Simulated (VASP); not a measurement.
# Ir (Fm-3m) in VASP: single point with PBE

Aim: the single point of Ir with PBE.

Program: VASP 6.6.1. These are calculated values, not measurements. Logs are shortened: lines on timing, memory, paths and dates and some standing lists are left out, and cuts for length are marked.

### Step 1. The cell of the first run

The structure is cubic, space group Fm-3m (No. 225). Conventional cell: a = 3.831 Å, b = 3.831 Å, c = 3.831 Å, α = 90.00°, β = 90.00°, γ = 90.00°. Within 3.6 Å of Ir (site symmetry m-3m) lie 12 Ir at 2.71 Å.

### Step 2. Single point, PBE

Contents of INCAR:

```
ALGO = Normal
EDIFF = 1E-7
ENCUT = 520
GGA = PE
ISIF = 2
ISMEAR = -1
LASPH = T
LCHARG = F
LREAL = F
LWAVE = F
NBANDS = 20
NELM = 80
PREC = Accurate
SIGMA = 0.05
```

Contents of KPOINTS:

```
k-points
0
Gamma
  17 17 6
```

Contents of POSCAR:

```
Ir
1.0
    2.7090675001      0.0000000000      0.0000000000
   -1.3545337500      2.3461212756      0.0000000000
    0.0000000000      0.0000000000      6.6358330540
Ir
3
Direct
    0.0000000000      0.0000000000      0.0000000000
    0.3333333333      0.6666666667      0.3333333333
    0.6666666667      0.3333333333      0.6666666667
```

Potentials or basis: VASP PAW PBE potentials, release 64 (Ir).

Launch:

```sh
> cat potpaw_PBE.64/Ir/POTCAR > POTCAR
> mpirun -np 1 vasp_std > vasp.out
```

OUTCAR:

```text
EDIFF = 1E-7
   ENCUT = 520
   GGA = PE
   ISIF = 2
   ISMEAR = -1
   LASPH = T
   LREAL = F
   NELM = 80
   PREC = Accurate

 ion  position               nearest neighbor table
   1  0.000  0.000  0.000-   2 2.71   3 2.71   2 2.71   3 2.71   3 2.71   2 2.71
   2  0.333  0.667  0.333-   1 2.71   1 2.71   1 2.71   3 2.71   3 2.71   3 2.71
   3  0.667  0.333  0.667-   1 2.71   1 2.71   1 2.71   2 2.71   2 2.71   2 2.71

  LATTYP: Found a hexagonal cell.
 ALAT       =     2.7090675001
 C/A-ratio  =     2.4494897428

  Lattice vectors:

 A1 = (   2.7090675001,   0.0000000000,   0.0000000000)
 A2 = (  -1.3545337500,   2.3461212756,   0.0000000000)
 A3 = (   0.0000000000,   0.0000000000,   6.6358330540)

Analysis of symmetry for initial positions (statically):
=====================================================================
 Subroutine PRICEL returns following result:

  LATTYP: Found a face centered cubic cell.
 ALAT       =     3.8311999996

  Lattice vectors:

 A1 = (   1.3545337499,  -0.7820404251,   2.2119443511)
 A2 = (  -0.0000000001,   1.5640808505,   2.2119443511)
 A3 = (  -1.3545337498,  -0.7820404254,   2.2119443518)

   3 primitive cells build up your supercell.

 Routine SETGRP: Setting up the symmetry group for a
 hexagonal supercell.

 Subroutine GETGRP returns: Found 12 space group operations
 (whereof 12 operations were pure point group operations)
 out of a pool of 24 trial point group operations.

The static configuration has the point symmetry D_3d.

Analysis of symmetry for dynamics (positions and initial velocities):
=====================================================================
 Subroutine PRICEL returns following result:

  LATTYP: Found a face centered cubic cell.
 ALAT       =     3.8311999996

  Lattice vectors:

 A1 = (   1.3545337499,  -0.7820404251,   2.2119443511)
 A2 = (  -0.0000000001,   1.5640808505,   2.2119443511)
 A3 = (  -1.3545337498,  -0.7820404254,   2.2119443518)

   3 primitive cells build up your supercell.

 Routine SETGRP: Setting up the symmetry group for a
 hexagonal supercell.

 Subroutine GETGRP returns: Found 12 space group operations
 (whereof 12 operations were pure point group operations)
 out of a pool of 24 trial point group operations.

The dynamic configuration has the point symmetry D_3d.

 Subroutine INISYM returns: Found 12 space group operations
 (whereof 12 operations are pure point group operations),
 and found     3 'primitive' translations

----------------------------------------------------------------------------------------

                                     Primitive cell

  volume of cell :      14.0587

  direct lattice vectors                    reciprocal lattice vectors
     1.354533750 -0.782040425  2.211944351     0.369130707 -0.213117713  0.150696980
    -0.000000000  1.564080850  2.211944351     0.000000000  0.426235425  0.150696980
    -1.354533750 -0.782040425  2.211944352    -0.369130706 -0.213117713  0.150696980

  length of vectors
     2.709067500  2.709067500  2.709067500     0.452090940  0.452090940  0.452090940

  position of ions in fractional coordinates (direct lattice)
     0.000000000  0.000000000  0.000000000

  ion indices of the primitive-cell ions
   primitive index   ion index
                 1           1

----------------------------------------------------------------------------------------

 KPOINTS: k-points

Automatic generation of k-mesh.
 Grid dimensions read from file:
 generate k-points for:   17   17    6

 Generating k-lattice:

  Cartesian coordinates                     Fractional coordinates (reciprocal lattice)
     0.021713571  0.012536336  0.000000000     0.058823529 -0.000000000  0.000000000
     0.000000000  0.025072672  0.000000000     0.000000000  0.058823529  0.000000000
     0.000000000  0.000000000  0.025116163     0.000000000  0.000000000  0.166666667

  Length of vectors
     0.025072672  0.025072672  0.025116163

  Shift w.r.t. Gamma in fractional coordinates (k-lattice)
     0.000000000  0.000000000  0.000000000

 Subroutine IBZKPT returns following result:
 ===========================================

 Found    180 irreducible k-points:

 Following reciprocal coordinates:
            Coordinates               Weight
  0.000000  0.000000  0.000000      1.000000
  0.058824  0.000000  0.000000      6.000000
  0.117647  0.000000  0.000000      6.000000
  0.176471  0.000000  0.000000      6.000000
  0.235294  0.000000  0.000000      6.000000
  0.294118  0.000000  0.000000      6.000000
[... 16 lines left out ...]
  0.411765  0.117647  0.000000     12.000000
  0.176471  0.176471  0.000000      6.000000
 [... further k-points ...]
   k-points           NKPTS =    180   k-points in BZ     NKDIM =    180   number of bands    NBANDS=     20
   number of dos      NEDOS =    301   number of ions     NIONS =      3
   total plane-waves  NPLWV =  20000
   dimension x,y,z NGX =    20 NGY =   20 NGZ =   50
   dimension x,y,z NGXF=    40 NGYF=   40 NGZF=  100
   ions per type =               3
   NGX,Y,Z   is equivalent  to a cutoff of  12.27, 12.27, 12.53 a.u.
   NGXF,Y,Z  is equivalent  to a cutoff of  24.55, 24.55, 25.05 a.u.
 SYSTEM =  unknown system
   PREC   = accura    normal or accurate (medium, high low for compatibility)
   ISTART =      0    job   : 0-new  1-cont  2-samecut
   ICHARG =      2    charge: 1-file 2-atom 10-const
   ISPIN  =      1    spin polarized calculation?
   LNONCOLLINEAR =      F non collinear calculations
   LSORBIT =      F    spin-orbit coupling
   LASPH  =      T    aspherical Exc in radial PAW
   ENCUT  =  520.0 eV  38.22 Ry    6.18 a.u.   5.04  5.04 12.34*2*pi/ulx,y,z
   NELM   =     80;   NELMIN=  2; NELMDL= -5     # of ELM steps
   EDIFF  = 0.1E-06   stopping-criterion for ELM
   LREAL  =      F    real-space projection
   EDIFFG = 0.1E-05   stopping-criterion for IOM
   NSW    =      0    number of steps for IOM
   IBRION =     -1    ionic relax: 0-MD 1-quasi-New 2-CG
   NFREE  =      0    steps in history (QN), initial steepest desc. (CG)
   ISIF   =      2    stress and relaxation
   ISYM   =      2    0-nonsym 1-usesym 2-fastsym
   POTIM  = 0.5000    time-step for ionic-motion
   TEBEG  =    0.0;   TEEND  =   0.0 temperature during run
   PSTRESS=    0.0 pullay stress
   NELECT =      27.0000    total number of electrons
   NUPDOWN=      -1.0000    fix difference up-down
   EMIN   =  10.00;   EMAX   =-10.00  energy-range for DOS
   EFERMI =   0.00;   METHOD = LEGACY
   ISMEAR =    -1;   SIGMA  =   0.05  broadening in eV -4-tet -1-fermi 0-gaus
   EFERMI_NEDOS =   21; number of points for ismear=-14 and -15
   IALGO  =     38    algorithm
   IMIX   =      4    mixing-type and parameters
     AMIX     =   0.40;   BMIX     =  1.00
     AMIX_MAG =   1.60;   BMIX_MAG =  1.00
  volume/ion in A,a.u.               =      14.06        94.87
  Fermi-wavevector in a.u.,A,eV,Ry     =   1.410937  2.666284 27.085691  1.990742
  Thomas-Fermi vector in A             =   2.532839
   LORBIT       =      0    0 simple, 1 ext, 2 COOP (PROOUT), +10 PAW based schemes
   GGA     = PE    functional components
   LHFCALC =     F    Hartree Fock is set to
   AEXX    =    0.0000 exact exchange contribution
   IVDW    =     0    specifies the selected vdW correction
   LEPSILON=     F    determine dielectric tensor
   LRPA    =     F    only Hartree local field effects (RPA)
 non-spin polarized calculation
  energy-cutoff  :      520.00
  volume of cell :       42.18
 maximum number of plane-waves:      1156
   NGX = 11   NGY = 11   NGZ = 25

 number of electron      27.0000001 magnetization

 Free energy of the ion-electron system (eV)
  ---------------------------------------------------
  ext. energy  EPLUGINS =         0.00000000
  ---------------------------------------------------
  free energy    TOTEN  =       -26.51290540 eV

  energy without entropy =      -26.49407031  energy(sigma->0) =      -26.50348785

 E-fermi :  10.4714     XC(G=0): -14.0260

 val. band max:       10.4576305399   @ k =  -0.0588   0.4118   0.3333
 cond. band min:      10.4939202754   @ k =   0.0000   0.3529   0.1667
 fundamental gap:      0.0362897354
 Fermi energy:        10.4713608288

 k-point     1 :       0.0000    0.0000    0.0000
  band No.  band energies     occupation
      1      -0.6716      2.00000
      2       2.2217      2.00000
      3       2.2217      2.00000
      4       6.5878      2.00000
      5       6.5936      2.00000
      6       6.5936      2.00000
[... 12 lines left out ...]
     19      21.8448      0.00000
     20      21.8448      0.00000

 k-point     2 :       0.0588    0.0000    0.0000
  band No.  band energies     occupation
      1      -0.5335      2.00000
      2       2.3544      2.00000
      3       2.3608      2.00000
      4       6.5098      2.00000
      5       6.6500      2.00000
      6       6.6618      2.00000
[... 12 lines left out ...]
     19      21.9141      0.00000
     20      21.9214      0.00000

 k-point     3 :       0.1176    0.0000    0.0000
  band No.  band energies     occupation
      1      -0.1318      2.00000
      2       2.7091      2.00000
      3       2.7691      2.00000
      4       6.0835      2.00000
      5       6.2613      2.00000
      6       6.2864      2.00000
[... 12 lines left out ...]
     19      22.0572      0.00000
     20      22.1137      0.00000

 k-point     4 :       0.1765    0.0000    0.0000
  band No.  band energies     occupation
      1       0.4924      2.00000
      2       3.1385      2.00000
      3       3.3912      2.00000
      4       5.3172      2.00000
      5       5.7860      2.00000
      6       5.9976      2.00000
[... 429 lines left out ...]
 k-point    23 :       0.4118    0.1176    0.0000
  band No.  band energies     occupation
      1       2.8350      2.00000
      2       3.4284      2.00000
      3       3.5414      2.00000
      4       3.6965      2.00000
      5       5.3489      2.00000
      6       5.6180      2.00000
[... 12 lines left out ...]
     19      17.6651      0.00000
     20      19.2306      0.00000

 k-point    24 :       0.1765    0.1765    0.0000
  band No.  band energies     occupation
      1       2.3935      2.00000
      2       4.1667      2.00000
      3       4.1667      2.00000
      4       4.6590      2.00000
      5       4.6590      2.00000
      6       5.4444      2.00000
[... 12 lines left out ...]
     19      21.8451      0.00000
     20      21.8451      0.00000

 [... further k-points ...]

------------------------ aborting loop because EDIFF is reached ----------------------------------------

  FORCE on cell =-STRESS in cart. coord.  units (eV):
  Direction    XX          YY          ZZ          XY          YZ          ZX
  --------------------------------------------------------------------------------------
  -------------------------------------------------------------------------------------
  Total        3.2443925      3.2443925      3.1227501      0.0000000      0.0000000      0.0000000
  in kB      123.2475334    123.2475334    118.6265990      0.0000000      0.0000000      0.0000000
  external PRESSURE =     121.7072219 kB  Pullay stress =       0.0000000 kB

 VOLUME and BASIS-vectors are now :
 -----------------------------------------------------------------------------
  energy-cutoff  :      520.00
  volume of cell :       42.18
      direct lattice vectors                 reciprocal lattice vectors
     2.709067500  0.000000000  0.000000000     0.369130706  0.213117713  0.000000000
    -1.354533750  2.346121276  0.000000000     0.000000000  0.426235425  0.000000000
     0.000000000  0.000000000  6.635833054     0.000000000  0.000000000  0.150696980

 POSITION                                       TOTAL-FORCE (eV/Angst)
 -----------------------------------------------------------------------------------
      0.00000      0.00000      0.00000        -0.000000     -0.000000      0.000000
     -0.00000      1.56408      2.21194        -0.000000     -0.000000      0.000000
      1.35453      0.78204      4.42389         0.000000      0.000000     -0.000000
 -----------------------------------------------------------------------------------
    total drift:                               -0.000000      0.000000     -0.000000

  FREE ENERGIE OF THE ION-ELECTRON SYSTEM (eV)
  ---------------------------------------------------
  free  energy   TOTEN  =       -26.5129053997 eV

  energy  without entropy=      -26.4940703098  energy(sigma->0) =      -26.50348785
```

It took 52 s on 1 thread of Intel Xeon 6975P-C (Granite Rapids), shared host; peak memory 0.24 GiB.

Results:

| Item | Value |
| --- | --- |
| Free energy | -26.5129 eV |
| Pressure | 12.2 GPa |
| Band gap on the k mesh | zero (an odd number of electrons rules out a gap without spin polarisation) |

Caveat: the cell stands under pressure; spin-orbit coupling is left out, which moves the levels of the heavy elements.
